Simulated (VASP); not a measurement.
# TaRu (P4/mmm) in VASP: a series of runs, part 2 of 2

VASP 6.6.1. Earlier steps stand in the parts before.

### Step 5. Relaxation of cell and atoms, PBEsol+D3(BJ)

This run uses another cell than the first one, of 15.79 Å³/atom.

The input, INCAR:

```
SYSTEM = TaRu
PREC = Accurate
ENCUT = 500
EDIFF = 1E-7
ISMEAR = -1
SIGMA = 0.1
LREAL = .FALSE.
LASPH = .TRUE.
NELM = 120
ALGO = Normal
ISIF = 3
LWAVE = .FALSE.
LCHARG = .FALSE.
GGA = PS
IVDW = 12
IBRION = 2
NSW = 80
EDIFFG = -0.02
GGA_COMPAT = .FALSE.
NELMIN = 4
```

The input, KPOINTS:

```
regular mesh
0
G
  11 11 10
  0 0 0
```

The input, POSCAR:

```
TaRu
1.0
    3.0530000000      0.0000000000      0.0000000000
    0.0000000000      3.0530000000      0.0000000000
    0.0000000000      0.0000000000      3.3890000000
Ta Ru
1 1
Direct
    0.5000000000      0.5000000000      0.5000000000
    0.0000000000      0.0000000000      0.0000000000
```

Potentials or basis: VASP PAW PBE potentials, release 64 (Ta_pv, Ru_pv).

The run is started by

```sh
$ cat potpaw_PBE.64/Ta_pv/POTCAR potpaw_PBE.64/Ru_pv/POTCAR > POTCAR
$ mpirun -np 1 vasp_std > vasp.out
```

OUTCAR:

```text
SYSTEM = TaRu
   PREC = Accurate
   ENCUT = 500
   EDIFF = 1E-7
   ISMEAR = -1
   LREAL = .FALSE.
   LASPH = .TRUE.
   NELM = 120
   ISIF = 3
   GGA = PS
   IVDW = 12
   IBRION = 2
   NSW = 80
   EDIFFG = -0.02
   NELMIN = 4
 IVDW          = 12

 ion  position               nearest neighbor table
   1  0.500  0.500  0.500-   2 2.74   2 2.74   2 2.74   2 2.74   2 2.74   2 2.74   2 2.74   2 2.74

   2  0.000  0.000  0.000-   1 2.74   1 2.74   1 2.74   1 2.74   1 2.74   1 2.74   1 2.74   1 2.74

  LATTYP: Found a simple tetragonal cell.
 ALAT       =     3.0530000000
 C/A-ratio  =     1.1100556829

  Lattice vectors:

 A1 = (   3.0530000000,   0.0000000000,   0.0000000000)
 A2 = (   0.0000000000,   3.0530000000,   0.0000000000)
 A3 = (   0.0000000000,   0.0000000000,   3.3890000000)

Analysis of symmetry for initial positions (statically):
=====================================================================
 Subroutine PRICEL returns:
 Original cell was already a primitive cell.

 Routine SETGRP: Setting up the symmetry group for a
 simple tetragonal supercell.

 Subroutine GETGRP returns: Found 16 space group operations
 (whereof 16 operations were pure point group operations)
 out of a pool of 16 trial point group operations.

The static configuration has the point symmetry D_4h.

Analysis of symmetry for dynamics (positions and initial velocities):
=====================================================================
 Subroutine PRICEL returns:
 Original cell was already a primitive cell.

 Routine SETGRP: Setting up the symmetry group for a
 simple tetragonal supercell.

 Subroutine GETGRP returns: Found 16 space group operations
 (whereof 16 operations were pure point group operations)
 out of a pool of 16 trial point group operations.

The dynamic configuration has the point symmetry D_4h.

 Subroutine INISYM returns: Found 16 space group operations
 (whereof 16 operations are pure point group operations),
 and found     1 'primitive' translations

[... 102 lines left out ...]
   POTIM  = 0.5000    time-step for ionic-motion
   TEBEG  =    0.0;   TEEND  =   0.0 temperature during run
   PSTRESS=    0.0 pullay stress
   NELECT =      25.0000    total number of electrons
   NUPDOWN=      -1.0000    fix difference up-down
   EMIN   =  10.00;   EMAX   =-10.00  energy-range for DOS
   EFERMI =   0.00;   METHOD = LEGACY
   ISMEAR =    -1;   SIGMA  =   0.10  broadening in eV -4-tet -1-fermi 0-gaus
   EFERMI_NEDOS =   21; number of points for ismear=-14 and -15
   IALGO  =     38    algorithm
   IMIX   =      4    mixing-type and parameters
     AMIX     =   0.40;   BMIX     =  1.00
     AMIX_MAG =   1.60;   BMIX_MAG =  1.00
  volume/ion in A,a.u.               =      15.79       106.58
  Fermi-wavevector in a.u.,A,eV,Ry     =   1.514304  2.861620 31.199751  2.293117
  Thomas-Fermi vector in A             =   2.623980
   LORBIT       =      0    0 simple, 1 ext, 2 COOP (PROOUT), +10 PAW based schemes
   GGA     = PS    functional components
   LHFCALC =     F    Hartree Fock is set to
   AEXX    =    0.0000 exact exchange contribution
   IVDW    =    12    specifies the selected vdW correction
   LEPSILON=     F    determine dielectric tensor
   LRPA    =     F    only Hartree local field effects (RPA)
 conjugate gradient relaxation of ions
 non-spin polarized calculation
  energy-cutoff  :      500.00
  volume of cell :       31.59
 maximum number of plane-waves:       820
 NGX is ok and might be reduce to    24
   NGX = 11   NGY = 11   NGZ = 13

--------------------------------------- Ionic step        1  -------------------------------------------

 number of electron      25.0000007 magnetization

 Free energy of the ion-electron system (eV)
  ---------------------------------------------------
  ext. energy  EPLUGINS =         0.00000000
  ---------------------------------------------------
  free energy    TOTEN  =       -23.31767096 eV

  energy without entropy =      -23.25014408  energy(sigma->0) =      -23.28390752

------------------------ aborting loop because EDIFF is reached ----------------------------------------

 Edisp (eV)   -1.32126

 E8    (eV) :    -0.9472
[... 31 lines left out ...]
--------------------------------------- Ionic step        2  -------------------------------------------

 number of electron      25.0000004 magnetization

 E-fermi :  11.5421     XC(G=0): -14.3787

 val. band max:       11.5362209385   @ k =   0.3636   0.0909   0.4000
 cond. band min:      11.5501834432   @ k =   0.4545   0.4545   0.0000
 fundamental gap:      0.0139625048
 Fermi energy:        11.5421111336

 k-point     1 :       0.0000    0.0000    0.0000
  band No.  band energies     occupation
      1     -31.7333      2.00000
      2     -31.5748      2.00000
      3     -31.5748      2.00000
      4     -22.9497      2.00000
      5     -22.7254      2.00000
      6     -22.7254      2.00000
[... 526 lines left out ...]
--------------------------------------- Ionic step        4  -------------------------------------------

 number of electron      24.9999997 magnetization

 Free energy of the ion-electron system (eV)
  ---------------------------------------------------
  ext. energy  EPLUGINS =         0.00000000
  ---------------------------------------------------
  free energy    TOTEN  =       -23.30943413 eV

  energy without entropy =      -23.24361687  energy(sigma->0) =      -23.27652550

 E-fermi :   9.7617     XC(G=0): -13.6471

 val. band max:        9.7570151920   @ k =   0.4545   0.0909   0.1000
 cond. band min:       9.7803996303   @ k =   0.2727   0.0000   0.2000
 fundamental gap:      0.0233844383
 Fermi energy:         9.7616564115

 k-point     1 :       0.0000    0.0000    0.0000
  band No.  band energies     occupation
      1     -33.2273      2.00000
      2     -33.1571      2.00000
      3     -33.1571      2.00000
      4     -24.9541      2.00000
      5     -24.7972      2.00000
      6     -24.7972      2.00000
[... 480 lines left out ...]
  FREE ENERGIE OF THE ION-ELECTRON SYSTEM (eV)
  ---------------------------------------------------
  free  energy   TOTEN  =       -24.6896073929 eV

  energy  without entropy=      -24.6237901337  energy(sigma->0) =      -24.65669876

 reached required accuracy - stopping structural energy minimisation
```

OSZICAR:

```text
N       E                     dE             d eps       ncg     rms          rms(c)
DAV:   1     0.214689741215E+03    0.21469E+03   -0.14544E+04  4032   0.157E+03
DAV:   2    -0.208228347022E+02   -0.23551E+03   -0.23399E+03  5064   0.454E+02
[... 43 lines left out ...]
DAV:   2    -0.233109851587E+02   -0.90217E-04   -0.30919E-02  4760   0.114E+00    0.302E-01
DAV:   3    -0.233094666798E+02    0.15185E-02   -0.10969E-02  4720   0.646E-01    0.551E-02
DAV:   4    -0.233094281629E+02    0.38517E-04   -0.34617E-04  4456   0.177E-01    0.278E-02
DAV:   5    -0.233094325477E+02   -0.43848E-05   -0.67465E-06  4632   0.222E-02    0.119E-02
DAV:   6    -0.233094342261E+02   -0.16784E-05   -0.41473E-06  4880   0.143E-02    0.162E-03
DAV:   7    -0.233094341219E+02    0.10420E-06   -0.93700E-08  2648   0.300E-03    0.801E-04
DAV:   8    -0.233094341265E+02   -0.46175E-08   -0.15442E-08  2080   0.128E-03
   4 F= -.24689607E+02 E0= -.24656699E+02  d E =-.506758E-01
```

Run time: 4.5 min. Hardware: 1 thread of Intel Xeon 8259CL, shared host; peak memory 0.21 GiB.

What came out:

* Free energy: -24.6896 eV
* Relaxed volume: 15.12 Å³/atom
* Relaxed cell: a = 3.008 Å, b = 3.008 Å, c = 3.343 Å, α = 90.00°, β = 90.00°, γ = 90.00°
* Space group after relaxing (to 0.1 Å): P4/mmm (No. 123)
* Energy gained by relaxing: 25.3 meV/atom
* Ionic steps: 4
* Pressure after relaxing: -0.1 GPa
* Band gap on the k mesh: zero (an odd number of electrons rules out a gap without spin polarisation)
* Dispersion energy per atom: -0.690 eV

The path:
| step | energy change (eV) | largest force (eV/Å) | pressure (GPa) | volume (Å³) |
| --- | --- | --- | --- | --- |
| 1 | 0.0000 | 0.0000 | -11.56 | 31.59 |
| 2 | 0.4283 | 0.0000 | 47.81 | 26.66 |
| 3 | -0.0505 | 0.0000 | -0.64 | 30.31 |
| 4 | -0.0507 | 0.0000 | -0.09 | 30.25 |

Final structure:
```yaml
crystal:
  lattice:
    - [3.00815, 0.00000, 0.00000]
    - [0.00000, 3.00815, 0.00000]
    - [0.00000, 0.00000, 3.34289]
  atoms:
    - { symbol: Ta, position: [0.50000, 0.50000, 0.50000] }
    - { symbol: Ru, position: [0.00000, 0.00000, 0.00000] }
```

Caveat: the PAW data sets were made with another functional, which shifts forces and pressure a little; spin-orbit coupling is left out, which moves the levels of the heavy elements.

### Step 6. The runs side by side

```csv
task,level,potentials or basis,cell,gap on the mesh (eV),pressure (GPa),relaxed volume (Å³/atom)
single point,PBEsol,"VASP PAW PBE potentials, release 64 (Ta_pv, Ru_pv)","a = 3.028, b = 3.028, c = 3.381 Å, 2 atoms",none,0.2,-
relaxation of cell and atoms,PBEsol,"VASP PAW PBE potentials, release 64 (Ta_pv, Ru_pv)","relaxed from a = 3.053, b = 3.053, c = 3.389 Å, 2 atoms",none,0.0,15.51
relaxation of cell and atoms,LDA,"VASP PAW LDA potentials, release 64 (Ta_pv, Ru_pv)","relaxed from a = 3.053, b = 3.053, c = 3.389 Å, 2 atoms",none,-0.1,15.25
relaxation of cell and atoms,PBEsol+D3(BJ),"VASP PAW PBE potentials, release 64 (Ta_pv, Ru_pv)","relaxed from a = 3.053, b = 3.053, c = 3.389 Å, 2 atoms",none,-0.1,15.12
```

Alike in all rows: no spin polarisation; k mesh 11 × 11 × 10; cutoff (eV) 500; smearing fermi-dirac 0.1 eV.

Caveats: spin-orbit coupling is left out, which moves the levels of the heavy elements; the PAW data sets were made with another functional, which shifts forces and pressure a little (at least some runs).

Absolute energies hang on the potentials; compare differences alone.
